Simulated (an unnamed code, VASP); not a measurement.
**Si5C92 (annealed Voronoi polycrystal of C with 5 % Si on C sites (3 grains at the start)): VASP beside the unnamed code**

Wanted: the spread between two codes on one cell, functional and k mesh. Of the first pair: The structure shown is the start of the unnamed-code relaxation below; VASP solves that cell, so the two are compared at the walk's first step.

Main program and level: unnamed code; plane waves, with VASP 6.6.1 beside it; PBE.

### 1. Starting point

The cell holds 194 atoms: 184 C and 10 Si. Cell: a = 13.269 Å, b = 10.185 Å, c = 10.890 Å, α = 87.3°, β = 89.4°, γ = 91.5°. It derives from C (diamond C). As first built, before any earlier steps moved the atoms or strained the cell (in the runner's words): 3 grains of diamond C (a = 3.566 A), 5 % of C replaced at random by Si at random centres and orientations, cut by Voronoi cells in a periodic box, atoms closer than 1.11 A removed; annealed 10 ps at 2550 K with the Tersoff potential (Tersoff, Phys. Rev. B 39, 5566 (1989)), cooled to 300 K. .

### 2. The unnamed code: relaxation, PBE

The unnamed code runs on its default PAW (the set named soft_2) files.

The two programs are compared at the cell with which this relaxation starts, whose forces are those of its first step.

input.yaml

```yaml
crystal:
  lattice:
    - [13.26822, -0.17019, 0.0678]
    - [-0.134, 10.1811, 0.23778]
    - [0.05702, 0.25402, 10.8864]
  atoms:
    - { symbol: C, position: [0.99227, 0.18714, 0.52445] }
    - { symbol: C, position: [0.90948, 0.56803, 0.06127] }
    - { symbol: C, position: [0.99633, 0.1591, 0.39626] }
    - { symbol: C, position: [0.03772, 0.24546, 0.0823] }
    - { symbol: C, position: [0.9902, 0.55555, 0.6411] }
    - { symbol: C, position: [0.00089, 0.69882, 0.66201] }
    - { symbol: C, position: [0.07615, 0.35111, 0.64678] }
    - { symbol: C, position: [0.01758, 0.31496, 0.55448] }
    - { symbol: C, position: [0.08829, 0.48903, 0.6487] }
    - { symbol: C, position: [0.95676, 0.53563, 0.51593] }
    - { symbol: Si, position: [0.00859, 0.49295, 0.94107] }
    - { symbol: C, position: [0.51727, 0.60787, 0.4485] }
    - { symbol: C, position: [0.57249, 0.38105, 0.53576] }
    - { symbol: C, position: [0.72099, 0.57728, 0.20215] }
    - { symbol: C, position: [0.55041, 0.25807, 0.34559] }
    - { symbol: C, position: [0.56268, 0.10835, 0.07201] }
    - { symbol: C, position: [0.64815, 0.12931, 0.13467] }
    - { symbol: C, position: [0.5807, 0.35929, 0.23589] }
    - { symbol: C, position: [0.69025, 0.34063, 0.25052] }
    - { symbol: C, position: [0.66851, 0.0971, 0.35177] }
    - { symbol: C, position: [0.62311, 0.49654, 0.03442] }
    - { symbol: C, position: [0.72345, 0.55581, 0.07093] }
    - { symbol: C, position: [0.80665, 0.57335, 0.99968] }
    - { symbol: Si, position: [0.73636, 0.26841, 0.08648] }
    - { symbol: C, position: [0.87154, 0.33642, 0.12316] }
    - { symbol: C, position: [0.64402, 0.04812, 0.24376] }
    - { symbol: C, position: [0.96544, 0.13019, 0.08912] }
    - { symbol: C, position: [0.67101, 0.41202, 0.72231] }
    - { symbol: C, position: [0.57938, 0.50635, 0.46596] }
    - { symbol: C, position: [0.69883, 0.50019, 0.41516] }
[... 158 atom lines left out ...]
    - { symbol: C, position: [0.41803, 0.94208, 0.59962] }
    - { symbol: C, position: [0.4312, 0.95844, 0.7256] }
    - { symbol: C, position: [0.18979, 0.97151, 0.64583] }
    - { symbol: C, position: [0.43265, 0.05249, 0.51753] }
    - { symbol: C, position: [0.39157, 0.74078, 0.67569] }
    - { symbol: C, position: [0.12318, 0.90442, 0.5761] }
kpoints:
  mp_grid: { grid: [1, 1, 1] }
hamiltonian:
  xc: pbe
scf:
  occupations: { method: gaussian, width: 0.025 }
output:
  forces: true
  eigenvalues: true
  stress: true
relax:
  f_tol: 0.05
  max_steps: 70
```

Launch:

```console
$ dft run input.yaml --threads 4 --pin off --max-ram 8192MiB --backend cpu --events-out ev --progress --plain --runs-dir out
```

Numbers of over 12 decimals in the logs are rounded to 6 here.

Output:

```text
Warning: output.stress: scf.convergence.dr2_threshold = 1e-7 eV (the SCF's general default) is looser than the 1.08e-8 eV advised for a printed stress (1e-10 eV for each atom of the cell: 194, of which 108 are counted). What an SCF threshold leaves in a stress goes as its square root, and in the free energy as the threshold itself, and one threshold admits the most on a small cell: [figures from the program's tests c [...]
Engine: dft, x86_64-unknown-linux-gnu
Pseudopotentials: kind: paw
Pseudopotential: C, paw, valence charge 4, recommended cutoff 420 eV (normal), C.paw
Pseudopotential: Si, paw, valence charge 4, recommended cutoff 420 eV (normal), Si.paw
Functional definition: PBE
  parameter kappa = 0.804
  parameter beta = 0.066725
  exchange = pbe_x(kappa = kappa, mu = beta*pi^2/3)
  correlation = pbe_c(beta = beta)
Crystal: 194 atoms, lattice volume = 1469.497 Å³
Basis set: ecut = 420 eV, 28717 PW (Γ), exchange–correlation on 180×144×150 points (8 copies of the dense FFT grid, shifted against one another)
Bands: 582, of which v1, the nominal top of the filled ones, is band 388 counted from 1 (387 counted from 0)
Symmetry: 1 space group operations
Space group: P1 (ITA 1), of the structure as read, at distance tolerance 1.1e-4 Å
k-points: 1
Non-local potential: C, projectors of the file, l = 0: 2, l = 1: 2, l = 2: 1
Non-local potential: Si, projectors of the file, l = 0: 2, l = 1: 2, l = 2: 2
PAW form: soft (Blöchl's): semilocal exchange-correlation on the pseudo side does not see the compensation charge
PAW one-centre angular grid: C, 110 points (default); XC on 64 Gauss nodes
PAW one-centre angular grid: Si, 110 points (default); XC on 64 Gauss nodes
Initial density: superposition of atomic densities (neutral atoms: chi_scale 0, normalization atom), corrected by the library's trained network
Initial wavefunctions: pseudopotential atomic-orbital guess
Functional: x = pbe(κ = 0.804, μ = 0.219515), c = pbe(β = 0.066725)
SCF iter   1: F=—  HF=-52382.318015 eV  |F-HF|=—  |Δ(HF+E_count)|=         —  Δρ=1.50e-2  dr2=5.66e0  ethr=1.77e-3  ⟨swp⟩=6.0  Hψ=2642  notcnv=0  defer=112
preconditioner: auto → Resta (q_TF=auto, 2.453 Å⁻¹)  ε∞=4.3  [insulator: Δε(μ)=0.226 eV  Ē_g=14.840 eV  σ=0.025 eV  W_gap=1.00  n_scr=360 (ndim 8)  ℏωp=27.0 eV  f_vac=0.013  D(μ)=0.00/eV (n_scr^D=0)  ε∞_Penn≈4.3]
SCF iter   2: F=—  HF=-52381.643172 eV  |F-HF|=—  |Δ(HF+E_count)|=   6.75e-1  Δρ=9.60e-3  dr2=2.99e0  ethr=7.29e-4  ⟨swp⟩=2.0  Hψ=676  notcnv=0  defer=188
SCF iter   3: F=—  HF=-52381.531080 eV  |F-HF|=—  |Δ(HF+E_count)|=   1.12e-1  Δρ=6.76e-3  dr2=1.61e0  ethr=3.85e-4  ⟨swp⟩=4.0  Hψ=495  notcnv=0  defer=188
SCF iter   4: F=—  HF=-52381.410348 eV  |F-HF|=—  |Δ(HF+E_count)|=   1.21e-1  Δρ=2.77e-3  dr2=1.78e-1  ethr=2.07e-4  ⟨swp⟩=2.0  Hψ=673  notcnv=0  defer=185
SCF iter   5: F=—  HF=-52381.402427 eV  |F-HF|=—  |Δ(HF+E_count)|=   7.92e-3  Δρ=1.79e-3  dr2=1.01e-1  ethr=2.29e-5  ⟨swp⟩=2.0  Hψ=646  notcnv=0  defer=185
SCF iter   6: F=—  HF=-52381.396806 eV  |F-HF|=—  |Δ(HF+E_count)|=   5.62e-3  Δρ=5.61e-4  dr2=6.68e-3  ethr=1.31e-5  ⟨swp⟩=2.0  Hψ=443  notcnv=0  defer=185
SCF iter   7: F=—  HF=-52381.397105 eV  |F-HF|=—  |Δ(HF+E_count)|=   2.99e-4  Δρ=3.07e-4  dr2=1.77e-3  ethr=8.61e-7  ⟨swp⟩=2.0  Hψ=730  notcnv=0  defer=185
SCF iter   8: F=—  HF=-52381.397526 eV  |F-HF|=—  |Δ(HF+E_count)|=   4.21e-4  Δρ=1.55e-4  dr2=4.84e-4  ethr=2.28e-7  ⟨swp⟩=2.0  Hψ=489  notcnv=0  defer=185
SCF iter   9: F=—  HF=-52381.397686 eV  |F-HF|=—  |Δ(HF+E_count)|=   1.60e-4  Δρ=6.24e-5  dr2=9.00e-5  ethr=6.24e-8  ⟨swp⟩=2.0  Hψ=637  notcnv=0  defer=185
SCF iter  10: F=-52381.397723 eV  HF=-52381.397728 eV  |F-HF|=5.68e-6  |Δ(HF+E_count)|=   4.27e-5  Δρ=3.12e-5  dr2=2.70e-5  ethr=8.05e-9  ⟨swp⟩=19.0  Hψ=3324  notcnv=0
SCF 1 converged in 10 iterations: F = -52381.397723 eV  dr2 = 2.70e-5
  greatest PAW one-centre occupation: 0.709 electrons in one spin orbital (limit 2), on the C atom at site 101 (counted from 0), in its partial waves of l = 0
[...]
- { symbol: C, position: [0.450043, 0.924838, 0.049969] }
    - { symbol: C, position: [0.229379, 0.743216, 0.435906] }
    - { symbol: C, position: [0.205685, 0.639368, 0.346590] }
    - { symbol: C, position: [0.199333, 0.503598, 0.366864] }
    - { symbol: C, position: [0.181172, 0.426382, 0.264775] }
    - { symbol: C, position: [0.175539, 0.686694, 0.234857] }
    - { symbol: C, position: [0.190124, 0.610720, 0.128443] }
    - { symbol: C, position: [0.569043, 0.936433, 0.228794] }
    - { symbol: Si, position: [0.606002, 0.796477, 0.138867] }
    - { symbol: C, position: [0.464522, 0.783966, 0.094307] }
    - { symbol: C, position: [0.414446, 0.594630, 0.227756] }
    - { symbol: C, position: [0.447816, 0.501938, 0.133727] }
    - { symbol: C, position: [0.389371, 0.372598, 0.133524] }
    - { symbol: C, position: [0.198056, 0.476774, 0.142509] }
    - { symbol: C, position: [0.183750, 0.292191, 0.275850] }
    - { symbol: Si, position: [0.169933, 0.223635, 0.129106] }
    - { symbol: C, position: [0.279356, 0.883301, 0.119255] }
    - { symbol: C, position: [0.047623, 0.847282, 0.194276] }
    - { symbol: C, position: [0.554000, 0.585552, 0.961381] }
    - { symbol: C, position: [0.473597, 0.697902, 0.992212] }
    - { symbol: C, position: [0.234066, 0.379318, 0.054730] }
    - { symbol: C, position: [0.448452, 0.558940, 0.0052504] }
    - { symbol: C, position: [0.396529, 0.465167, 0.932876] }
    - { symbol: C, position: [0.342144, 0.357630, 0.012697] }
    - { symbol: C, position: [0.538266, 0.630574, 0.827727] }
    - { symbol: C, position: [0.646092, 0.365173, 0.971402] }
[...]
- { symbol: Si, position: [0.300901, 0.505114, 0.819255] }
[...]
- { symbol: Si, position: [0.708174, 0.163230, 0.684792] }
[...]
- { symbol: Si, position: [0.310943, 0.874203, 0.874642] }
[...]
- { symbol: C, position: [0.614803, 0.026175, 0.450070] }
    - { symbol: C, position: [0.615022, 0.749660, 0.613054] }
    - { symbol: C, position: [0.418161, 0.939586, 0.598924] }
    - { symbol: C, position: [0.430269, 0.955483, 0.726129] }
    - { symbol: C, position: [0.190312, 0.971652, 0.648345] }
    - { symbol: C, position: [0.435021, 0.050375, 0.516944] }
    - { symbol: C, position: [0.387372, 0.738242, 0.675376] }
    - { symbol: C, position: [0.120756, 0.907846, 0.578200] }
```

The job ended after 4.4 min (4 threads of Intel Xeon Platinum 8223CL at 3.00GHz (Skylake/Cascade Lake), shared host; peak memory 2.5 GiB).

In the SCF lines HF is the Harris–Foulkes energy and dr2 the Hartree energy of the density residual, in eV; the loop may stop once dr2 is under the threshold and the program's other checks hold. Hψ counts applications of the Hamiltonian.

### 3. VASP: single point, PBE, start cell, pair 1

The same cell, functional, mesh and smearing now go to VASP, with its own data sets.

Lines of VASP's logs that name or quote its potential files are left out.

INCAR

```
SYSTEM = Si5C92
PREC = Accurate
ENCUT = 520
EDIFF = 1E-06
NELM = 120
ISMEAR = 0
SIGMA = 0.025
LREAL = Auto
ALGO = Normal
GGA = PE
NBANDS = 523
LORBIT = 11
LWAVE = .FALSE.
LCHARG = .FALSE.
ISIF = 2
LASPH = .TRUE.
GGA_COMPAT = .FALSE.
EFERMI = MIDGAP
```

POSCAR

```
Si5C92
1.0
   13.2682200000     -0.1701900000      0.0678000000
   -0.1340000000     10.1811000000      0.2377800000
    0.0570200000      0.2540200000     10.8864000000
C Si
184 10
Direct
    0.9922711852      0.1871364501      0.5244457955
    0.9094832085      0.5680350922      0.0612663189
    0.9963299319      0.1590995128      0.3962575460
    0.0377215808      0.2454561251      0.0823024985
    0.9901997157      0.5555460577      0.6410996030
    0.0008889405      0.6988231387      0.6620070514
    0.0761495375      0.3511078162      0.6467841201
    0.0175824717      0.3149603436      0.5544823484
    0.0882892159      0.4890279615      0.6487023187
    0.9567564779      0.5356270615      0.5159346072
    0.5172721869      0.6078720059      0.4485035586
    0.5724891633      0.3810529927      0.5357582354
    0.7209881388      0.5772810047      0.2021468187
    0.5504110770      0.2580652346      0.3455889346
    0.5626763620      0.1083547878      0.0720059837
    0.6481463377      0.1293080591      0.1346734281
    0.5807029840      0.3592940846      0.2358902291
    0.6902478371      0.3406346228      0.2505240572
    0.6685112269      0.0971032454      0.3517678690
    0.6231109829      0.4965381385      0.0344178275
    0.7234530839      0.5558148404      0.0709314583
    0.8066513454      0.5733512276      0.9996764388
    0.8715379798      0.3364214931      0.1231642620
    0.6440161798      0.0481170602      0.2437623483
    0.9654395080      0.1301892823      0.0891191573
    0.6710112355      0.4120201835      0.7223081348
    0.5793831026      0.5063541547      0.4659590806
    0.6988317190      0.5001891293      0.4151587520
    0.6810476909      0.5583089981      0.6984007801
    0.7158516123      0.6575312457      0.5863295011
[... 158 atom lines left out ...]
    0.0314782842      0.0143698273      0.2080806249
    0.6058288943      0.8025045425      0.1414338322
    0.1695205158      0.2266573582      0.1304207013
    0.3026021182      0.5072355495      0.8238878883
    0.7061724247      0.1571824910      0.6841698502
    0.3137265786      0.8768425330      0.8734415161
```

KPOINTS

```
Automatic mesh
0
Gamma
1 1 1
0 0 0
```

The projector-augmented-wave data sets are C and Si (PBE family, release 64).

Launch:

```console
$ export OMP_NUM_THREADS=4
$ mpirun -np 1 vasp_gam
```

Output:

```text
[banner, memory and clock lines left out]
running    1 mpi-ranks, on    1 nodes
[...]
Offloading initialized ...    1 GPUs detected
[...]
LDA part: xc-table for (Slater+PW92), standard interpolation
 POSCAR, INCAR and KPOINTS ok, starting setup
[...]
entering main loop
       N       E                     dE             d eps       ncg     rms          rms(c)
DAV:   1     0.538587502281E+04    0.53859E+04   -0.45960E+05  1054   0.150E+03
DAV:   2    -0.118449012752E+04   -0.65704E+04   -0.61792E+04  1321   0.344E+02
DAV:   3    -0.169808199703E+04   -0.51359E+03   -0.49892E+03  1276   0.933E+01
DAV:   4    -0.171266204567E+04   -0.14580E+02   -0.14443E+02  1236   0.167E+01
[...]
DAV:  18    -0.160160351161E+04   -0.10375E-04   -0.20027E-05  1180   0.662E-03    0.648E-03
DAV:  19    -0.160160351323E+04   -0.16267E-05   -0.46441E-06  1092   0.320E-03    0.263E-03
DAV:  20    -0.160160351340E+04   -0.17267E-06   -0.83021E-07   716   0.140E-03
   1 F= -.16016035E+04 E0= -.16016035E+04  d E =-.379619E-06
```

From OUTCAR (step 3):

```text
  FREE ENERGIE OF THE ION-ELECTRON SYSTEM (eV)
  ---------------------------------------------------
  free  energy   TOTEN  =     -1601.6035134049 eV

  energy  without entropy=    -1601.6035130253  energy(sigma->0) =    -1601.60351322
```

The run ends at a pressure of 20.09 GPa, with forces up to 1.2 eV/Å.

### 4. Differences

Known differences besides the potentials themselves: the cutoff is 420 eV in the unnamed code and 520 eV in VASP (PREC = Accurate, projectors in real space). Total energies have different zeros and are not compared.

Forces on 10 of the 194 atoms, those with the largest forces and the largest differences (eV/Å; atoms numbered as in POSCAR):

```tsv
atom	unnamed code x, y, z	VASP x, y, z
C9	-0.020, 0.221, 1.018	-0.029, 0.223, 1.064
C16	0.872, 0.365, -0.014	0.919, 0.402, -0.033
C19	0.867, 0.098, 0.508	0.896, 0.110, 0.520
C23	-0.714, -0.495, -0.523	-0.758, -0.515, -0.546
C25	-0.262, -0.799, -0.262	-0.285, -0.862, -0.273
C32	0.281, 0.879, -0.011	0.259, 0.934, -0.010
C97	0.875, -0.476, 0.334	0.923, -0.494, 0.347
C99	0.679, 0.096, -0.110	0.745, 0.091, -0.125
C151	0.140, -0.496, 0.245	0.146, -0.565, 0.252
C165	-0.785, 0.488, -0.712	-0.823, 0.522, -0.727
```

The forces differ by 19 meV/Å r.m.s., which is 5.8 % of the r.m.s. force of 0.333 eV/Å (both taken over all components).

### 5. The unnamed code: relaxation, PBE

This run makes the geometry at which the two programs are then compared.

The structure compared here is the end of the unnamed-code relaxation.

This is the run of step 2 again, met here at its other cell.

### 6. VASP: single point, PBE, relaxed atoms in a fixed cell, pair 2

The same cell, functional, mesh and smearing now go to VASP, with its own data sets.

INCAR, as its differences from that of step 3:

```diff
@@ -2,3 +2,3 @@
 PREC = Accurate
-ENCUT = 520
+ENCUT = 600
 EDIFF = 1E-06
```

POSCAR

```
Si5C92
1.0
   13.2682200000     -0.1701900000      0.0678000000
   -0.1340000000     10.1811000000      0.2377800000
    0.0570200000      0.2540200000     10.8864000000
C Si
184 10
Direct
    0.0011200000      0.1893200000      0.5260600000
    0.9081900000      0.5712000000      0.0593300000
    0.0010500000      0.1616500000      0.3968900000
    0.0373300000      0.2465300000      0.0843900000
    0.9913300000      0.5598500000      0.6430300000
    0.0003900000      0.7025200000      0.6629800000
    0.0747900000      0.3531800000      0.6582900000
    0.0217100000      0.3196900000      0.5571900000
    0.0905600000      0.4930400000      0.6639200000
    0.9623100000      0.5410500000      0.5158100000
    0.5175800000      0.6058300000      0.4444800000
    0.5722100000      0.3775400000      0.5314700000
    0.7242100000      0.5766500000      0.2017800000
    0.5494600000      0.2523600000      0.3408800000
    0.5672500000      0.1047300000      0.0678800000
    0.6542100000      0.1252500000      0.1319000000
    0.5808700000      0.3560400000      0.2351100000
    0.6928100000      0.3384700000      0.2483900000
    0.6727800000      0.0937700000      0.3496100000
    0.6227400000      0.4964900000      0.0342600000
    0.7226900000      0.5566900000      0.0704100000
    0.8056300000      0.5770700000      0.9983500000
    0.8711500000      0.3383400000      0.1228100000
    0.6511800000      0.0402900000      0.2402100000
    0.9646800000      0.1295300000      0.0911100000
    0.6733100000      0.4117700000      0.7187000000
    0.5812500000      0.5036600000      0.4618400000
    0.7010700000      0.4999400000      0.4158700000
    0.6813600000      0.5594300000      0.6946800000
    0.7168900000      0.6604000000      0.5843800000
[... 158 atom lines left out ...]
    0.0302200000      0.0168600000      0.2093000000
    0.6060000000      0.7964800000      0.1388700000
    0.1699300000      0.2236300000      0.1291100000
    0.3009000000      0.5051100000      0.8192500000
    0.7081700000      0.1632300000      0.6847900000
    0.3109400000      0.8742000000      0.8746400000
```

KPOINTS is that of step 3.

Output:

```text
[... set-up lines as in an earlier step ...]
 entering main loop
       N       E                     dE             d eps       ncg     rms          rms(c)
DAV:   1     0.578196589190E+04    0.57820E+04   -0.49915E+05  1046   0.169E+03
DAV:   2    -0.112540597010E+04   -0.69074E+04   -0.64920E+04  1297   0.359E+02
DAV:   3    -0.169077789831E+04   -0.56537E+03   -0.54840E+03  1284   0.982E+01
DAV:   4    -0.170712737162E+04   -0.16349E+02   -0.16201E+02  1236   0.177E+01
[...]
DAV:  17    -0.160355904723E+04   -0.28323E-04   -0.51025E-05  1212   0.111E-02    0.113E-02
DAV:  18    -0.160355905519E+04   -0.79660E-05   -0.14019E-05  1204   0.555E-03    0.528E-03
DAV:  19    -0.160355905594E+04   -0.74937E-06   -0.28777E-06   900   0.259E-03
   1 F= -.16035591E+04 E0= -.16035591E+04  d E =-.556739E-07
```

OUTCAR, selected parts (step 6):

```text
  FREE ENERGIE OF THE ION-ELECTRON SYSTEM (eV)
  ---------------------------------------------------
  free  energy   TOTEN  =     -1603.5590559436 eV

  energy  without entropy=    -1603.5590558880  energy(sigma->0) =    -1603.55905592
```

The run ends at a pressure of 14.32 GPa, with forces up to 0.068 eV/Å.

### 7. Comparison

What differs besides the data sets and the points named for the pairs above, as far as they apply: the cutoff is 420 eV in the unnamed code and 600 eV in VASP (PREC = Accurate, projectors in real space). Total energies have different zeros and are not compared.

Both answers:

```tsv
quantity	unnamed code	VASP	difference
pressure (GPa)	14.32	14.32	-0.01
gap on the k mesh (eV)	0.181	0.181	0.000
```

The largest component of a force difference here is 60 meV/Å. A gap on the mesh is an upper bound, since the band edges may lie between its points.

### 8. Summary of results

- r.m.s. force difference (single point, PBE, start cell, pair 1): 5.8 % of the r.m.s. force
- r.m.s. force difference (single point, PBE, relaxed atoms in a fixed cell, pair 2): 18 meV/Å

The r.m.s. force difference is 5.8 % of the r.m.s. force (single point, PBE, start cell, pair 1), beyond the 3 % picked in this series as the mark of a large difference. What causes the difference of the single point, PBE, start cell, pair 1 pair stays open here. What causes the difference of the single point, PBE, relaxed atoms in a fixed cell, pair 2 pair stays open here. How closely two codes agree says nothing of how well the functional describes the real material.

[Lines on the potential files, build, host, timing and source positions are cut from VASP's logs without a mark.]

[Logs are printed without paths, hosts, clocks, repeated set-up lines and the standing remarks that a program may print on its own settings, such as how far it seeks lower states.]

[Hosts, paths, dates, database ids (printed as entryN), source tags and the programs' standing remarks are cut or masked in the printed files.]

[VASP runs that did not converge can be left out without a line of their own.]
